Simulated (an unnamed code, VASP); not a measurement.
# SnSe: VASP beside the unnamed code, part 2 of 2

One calculation is typed for both programs; each brings its own data sets. How far apart do they land? The cell is taken from a series of runs on this material, whose earlier steps may have relaxed, scaled, displaced or heated it; both programs get it as it stands.

VASP 6.6.1 and the unnamed code.

So far: Starting point; VASP: zone-centre phonons, LDA.

### Step 3. The unnamed code: zone-centre phonons, LDA

Level of this step: the unnamed code beside VASP: Kohn-Sham DFT, plane waves, LDA (unnamed code).

The unnamed code runs on its default PAW (the set named soft_2) files.

The same cell, functional (in two slightly different forms), mesh and smearing now go to the unnamed code, which takes its cutoff from its data sets.

The input, input.yaml:

```yaml
crystal:
  lattice:
    - [4.1899621398, 0.0, 0.0]
    - [0.0, 4.1899621398, 0.0]
    - [0.0, 0.0, 10.978364591]
  atoms:
    - { symbol: Sn, position: [0.5, 0.0, 0.3781479684] }
    - { symbol: Sn, position: [0.0, 0.5, 0.6218520316] }
    - { symbol: Se, position: [0.5, 0.0, 0.621826914] }
    - { symbol: Se, position: [0.0, 0.5, 0.378173086] }
kpoints:
  mp_grid: { grid: [8, 8, 4] }
hamiltonian:
  xc: lda
scf:
  occupations: { method: fermi_dirac, width: 0.05 }
  n_extra_bands: 10
output:
  eigenvalues: true
phonons:
  method: dfpt
```

On the command line:

```
> dft run input.yaml --threads 4 --pin off --max-ram 8192MiB --backend cpu --events-out ev --progress --plain --runs-dir out
```

Numbers of over 12 decimals in the logs are rounded to 6 here.

Log:

```text
scf.n_extra_bands = 10 over 30 filled bands (N_el = 60.0): the run solves 40 bands
zone centre: on kpoints.mp_grid the ground state, and the responses unless they are solved on pairs of k-points, stand on 75 of the mesh's 256 k-points, reduced under 4 symmetry operations, with k and −k counted as one. Each operation leaves every solved displacement unchanged or reverses it
Engine: dft, aarch64-unknown-linux-gnu
Pseudopotentials: kind: paw
Pseudopotential: Sn, paw, valence charge 14, recommended cutoff 420 eV (normal), Sn.paw
Pseudopotential: Se, paw, valence charge 16, recommended cutoff 420 eV (normal), Se.paw
Functional definition: SPW92
  exchange = slater_x
  correlation = pw_c
Crystal: 4 atoms, lattice volume = 192.734 Å³
Basis set: ecut = 420 eV, 3721 PW (Γ), exchange–correlation on 60×60×150 points (8 copies of the dense FFT grid, shifted against one another)
Bands: 40, of which v1, the nominal top of the filled ones, is band 30 counted from 1 (29 counted from 0)
Symmetry: 16 space group operations
k-points: 75 of 256 (irreducible under 4 space group operations, time reversal used)
Non-local potential: Sn, projectors of the file, l = 0: 2, l = 1: 2, l = 2: 2, l = 3: 2
Non-local potential: Se, projectors of the file, l = 0: 2, l = 1: 2, l = 2: 3, l = 3: 1
PAW form: soft (Blöchl's): semilocal exchange-correlation on the pseudo side does not see the compensation charge
PAW frozen core: Sn, regenerated for the run's functional, and the local potential with it (the file was generated under x = pbe(κ = 0.804, μ = 0.219515), c = pbe(β = 0.066725))
PAW frozen core: Se, regenerated for the run's functional, and the local potential with it (the file was generated under x = pbe(κ = 0.804, μ = 0.219515), c = pbe(β = 0.066725))
PAW one-centre angular grid: Sn, 590 points (default); XC on 64 Gauss nodes
PAW one-centre angular grid: Se, 590 points (default); XC on 64 Gauss nodes
Initial density: superposition of atomic densities (neutral atoms: chi_scale 0, normalization atom), corrected by the library's trained network
Initial wavefunctions: pseudopotential atomic-orbital guess
Functional: x = slater, c = lda
SCF iter   1: F=—  HF=-22526.799160 eV  |F-HF|=—  |Δ(HF+E_count)|=         —  Δρ=4.17e-3  dr2=3.76e-2  ethr=1.77e-3  ⟨swp⟩=7.3  Hψ=13421  notcnv=0  defer=50
preconditioner: auto → Resta (q_TF=auto, 2.246 Å⁻¹)  ε∞=1.9  [insulator: Δε(μ)=0.848 eV  Ē_g=17.691 eV  σ=0.050 eV  W_gap=1.00  n_scr=38 (ndim 8)  ℏωp=16.9 eV  f_vac=0.434  D(μ)=0.00/eV (n_scr^D=0)  ε∞_Penn≈1.9  vacuum switching on, ρ_ref=2.3e-2 e/Å³]
SCF iter   2: F=—  HF=-22526.785022 eV  |F-HF|=—  |Δ(HF+E_count)|=   1.41e-2  Δρ=1.94e-3  dr2=5.54e-3  ethr=6.27e-5  ⟨swp⟩=2.3  Hψ=4805  notcnv=0  defer=199
SCF iter   3: F=—  HF=-22526.783383 eV  |F-HF|=—  |Δ(HF+E_count)|=   1.64e-3  Δρ=4.15e-4  dr2=8.28e-4  ethr=9.23e-6  ⟨swp⟩=2.0  Hψ=4636  notcnv=0  defer=199
SCF iter   4: F=—  HF=-22526.783164 eV  |F-HF|=—  |Δ(HF+E_count)|=   2.19e-4  Δρ=1.41e-4  dr2=4.57e-5  ethr=1.38e-6  ⟨swp⟩=2.9  Hψ=4965  notcnv=0  defer=199
SCF iter   5: F=—  HF=-22526.783161 eV  |F-HF|=—  |Δ(HF+E_count)|=   3.01e-6  Δρ=3.95e-5  dr2=4.66e-6  ethr=7.61e-8  ⟨swp⟩=2.0  Hψ=4338  notcnv=0  defer=199
SCF iter   6: F=—  HF=-22526.783120 eV  |F-HF|=—  |Δ(HF+E_count)|=   4.12e-5  Δρ=1.25e-5  dr2=4.01e-7  ethr=7.77e-9  ⟨swp⟩=2.0  Hψ=4416  notcnv=0  defer=199
SCF iter   7: F=—  HF=-22526.783120 eV  |F-HF|=—  |Δ(HF+E_count)|=   4.09e-8  Δρ=5.08e-6  dr2=4.32e-8  ethr=6.68e-10  ⟨swp⟩=2.0  Hψ=5052  notcnv=0  defer=199
SCF iter   8: F=—  HF=-22526.783120 eV  |F-HF|=—  |Δ(HF+E_count)|=   1.04e-8  Δρ=9.58e-7  dr2=2.45e-9  ethr=7.21e-11  ⟨swp⟩=2.0  Hψ=5052  notcnv=0  defer=199
SCF iter   9: F=—  HF=-22526.783120 eV  |F-HF|=—  |Δ(HF+E_count)|=  2.18e-10  Δρ=1.88e-7  dr2=6.68e-11  ethr=4.09e-12  ⟨swp⟩=2.0  Hψ=4306  notcnv=0  defer=199
SCF iter  10: F=-22526.783120 eV  HF=-22526.783120 eV  |F-HF|=2.55e-11  |Δ(HF+E_count)|=  2.91e-11  Δρ=3.23e-8  dr2=2.01e-12  ethr=1.00e-12  ⟨swp⟩=12.6  Hψ=15958  notcnv=0
SCF 1 converged in 10 iterations: F = -22526.783120 eV  dr2 = 2.01e-12
  greatest PAW one-centre occupation: 1.000 electrons in one spin orbital (limit 2), on the Se atom at site 3 (counted from 0), in its partial waves of l = 2
DFPT response loops at Γ: preconditioner auto → none (partly filled bands, converged f_vac=0.437); β = 0.50; Broyden in place of MSR1
SCF converged after 10 iterations
Free energy (F): -22526.783120 eV
Harris-Foulkes:  -22526.783120 eV  (|F-HF|=2.55e-11)
Internal energy: -22526.783099 eV  (E = F + TS)
E sigma→0 (E₀):  -22526.783109 eV
Entropy (-TS):   -0.000021 eV (-0.005 meV/atom)
Fermi energy:    3.410729 eV
--- Per-component energies (eV) ---
  E_band       = -1311.304909
  E_kinetic    = 612.671129
  E_local      = -16738.560346  (includes V_loc(G=0)·N_el)
  E_nonlocal   = -1235.251313
  E_hartree    = 8359.109172
  E_xc         = -967.019192
  E_vxc        = -395.849543  (∫ρ·V_xc dr)
  E_paw        = -11637.092577  (= ΣΔE_a)
  E_vpaw       = -272.531954  (= ΣTr[D̂ρ^β])
  E_aug_tail   = -0.001218  (compensation charges beyond the density's cutoff)
  E_ewald      = -925.923274
  E_core_change = 5.284521  (= ΣΔE_core)
  E_smearing   = -0.000021  (= −TS)
  E_closure    = 0.000000  (closes the sum)
  Σ components = -22526.783120   (vs F -22526.783120, Δ=0.00e0)
--- Band table (eV; the first three rows and the last of 75) ---
  k-point 0: bands = [... 26 lower, -0.5426, 0.7357, 0.7357, 2.1378, 4.3173, 6.2943, 6.4485, 7.4336, ... 6 higher]
  k-point 1: bands = [... 26 lower, -0.5426, 0.7357, 0.7357, 2.1360, 4.2436, 6.2945, 6.7921, 7.4332, ... 6 higher]
  k-point 2: bands = [... 26 lower, -0.5426, 0.7356, 0.7356, 2.1341, 4.1787, 6.2947, 7.4329, 7.4329, ... 6 higher]
  k-point 74: bands = [... 26 lower, -0.9247, -0.9247, 0.8756, 0.8756, 6.2469, 6.2469, 7.2265, 7.2265, ... 6 higher]
--- Phonons (Γ-DFPT): 4 representative perturbations + reference, on 75 of 256 k-points (Σ response iterations 13) ---
  k mesh reduced under 4 symmetry operations, with k and −k counted as one. Each operation leaves every solved displacement unchanged or reverses it
  ASR residual: 4.437e-5 → 0.000e0 eV/Å²; symmetrization residual: 2.767e-5 eV/Å²
  ASR residual per site (eV/Å²): 4.44e-5 4.44e-5 8.60e-6 8.60e-6
  Γ frequencies (cm⁻¹): 0.00 0.00 0.00 19.95 19.95 44.91 44.91 60.31 104.27 104.27 168.82 195.38
  non-analytic LO–TO correction: not included (Born effective charges unavailable; polar crystals: no LO–TO splitting at Γ)
```

Wall time 54 s (4 threads of Arm Neoverse V2, shared host); peak memory 1.9 GiB.

### Step 4. Differences

Known differences besides the potentials themselves: the data sets hold 60 valence electrons in the unnamed code (on its default PAW (the set named soft_2) files) and 40 in VASP; the cutoff is 420 eV in the unnamed code and 500 eV in VASP; VASP's log shows a relativistic correction to its local exchange, the unnamed code's none. Total energies have different zeros and are not compared.

The two programs side by side:

| quantity | unnamed code | VASP | difference |
| --- | --- | --- | --- |
| optical mode 1 to 2 (cm⁻¹) | 19.9 | 24.5 | -4.6 |
| optical mode 3 to 4 (cm⁻¹) | 44.9 | 44.0 | +0.9 |
| optical mode 5 (cm⁻¹) | 60.3 | 60.1 | +0.31 % |
| optical mode 6 to 7 (cm⁻¹) | 104.3 | 106.6 | -2.17 % |
| optical mode 8 (cm⁻¹) | 168.8 | 169.7 | -0.55 % |
| optical mode 9 (cm⁻¹) | 195.4 | 197.4 | -1.00 % |

Modes are paired by rising frequency, not by their patterns, so a pair may set unlike modes beside each other; they are those without the splitting of longitudinal modes.

### Step 5. Outcome

| Quantity | Value |
| --- | --- |
| r.m.s. difference of the optical zone-centre modes, each program's sorted by frequency (zone-centre phonons, LDA) | 2.6 cm⁻¹ |
| difference in optical mode 6 to 7 (zone-centre phonons, LDA) | -2.2 % |

In words: The r.m.s. difference of the optical zone-centre modes, each program's sorted by frequency is 2.6 cm⁻¹ (zone-centre phonons, LDA). The data sets hold unlike numbers of valence electrons (60 in the unnamed code and 40 in VASP), so part of the differences may come from the potentials. Among the rows given in per cent, the largest difference of the zone-centre phonons, LDA pair is in optical mode 6 to 7, -2.2 %. 1 further pair of this series is not shown here. Such differences can come from data sets, numerical settings and the points named under the comparisons, not from the functional's error against experiment.

[Lines on the potential files, build, host, timing and source positions are cut from VASP's logs without a mark.]

[Logs are printed without paths, hosts, clocks, repeated set-up lines and the standing remarks that a program may print on its own settings, such as how far it seeks lower states.]

[Hosts, paths, dates, database ids (printed as entryN), source tags and the programs' standing remarks are cut or masked in the printed files.]

[VASP runs that did not converge can be left out without a line of their own.]
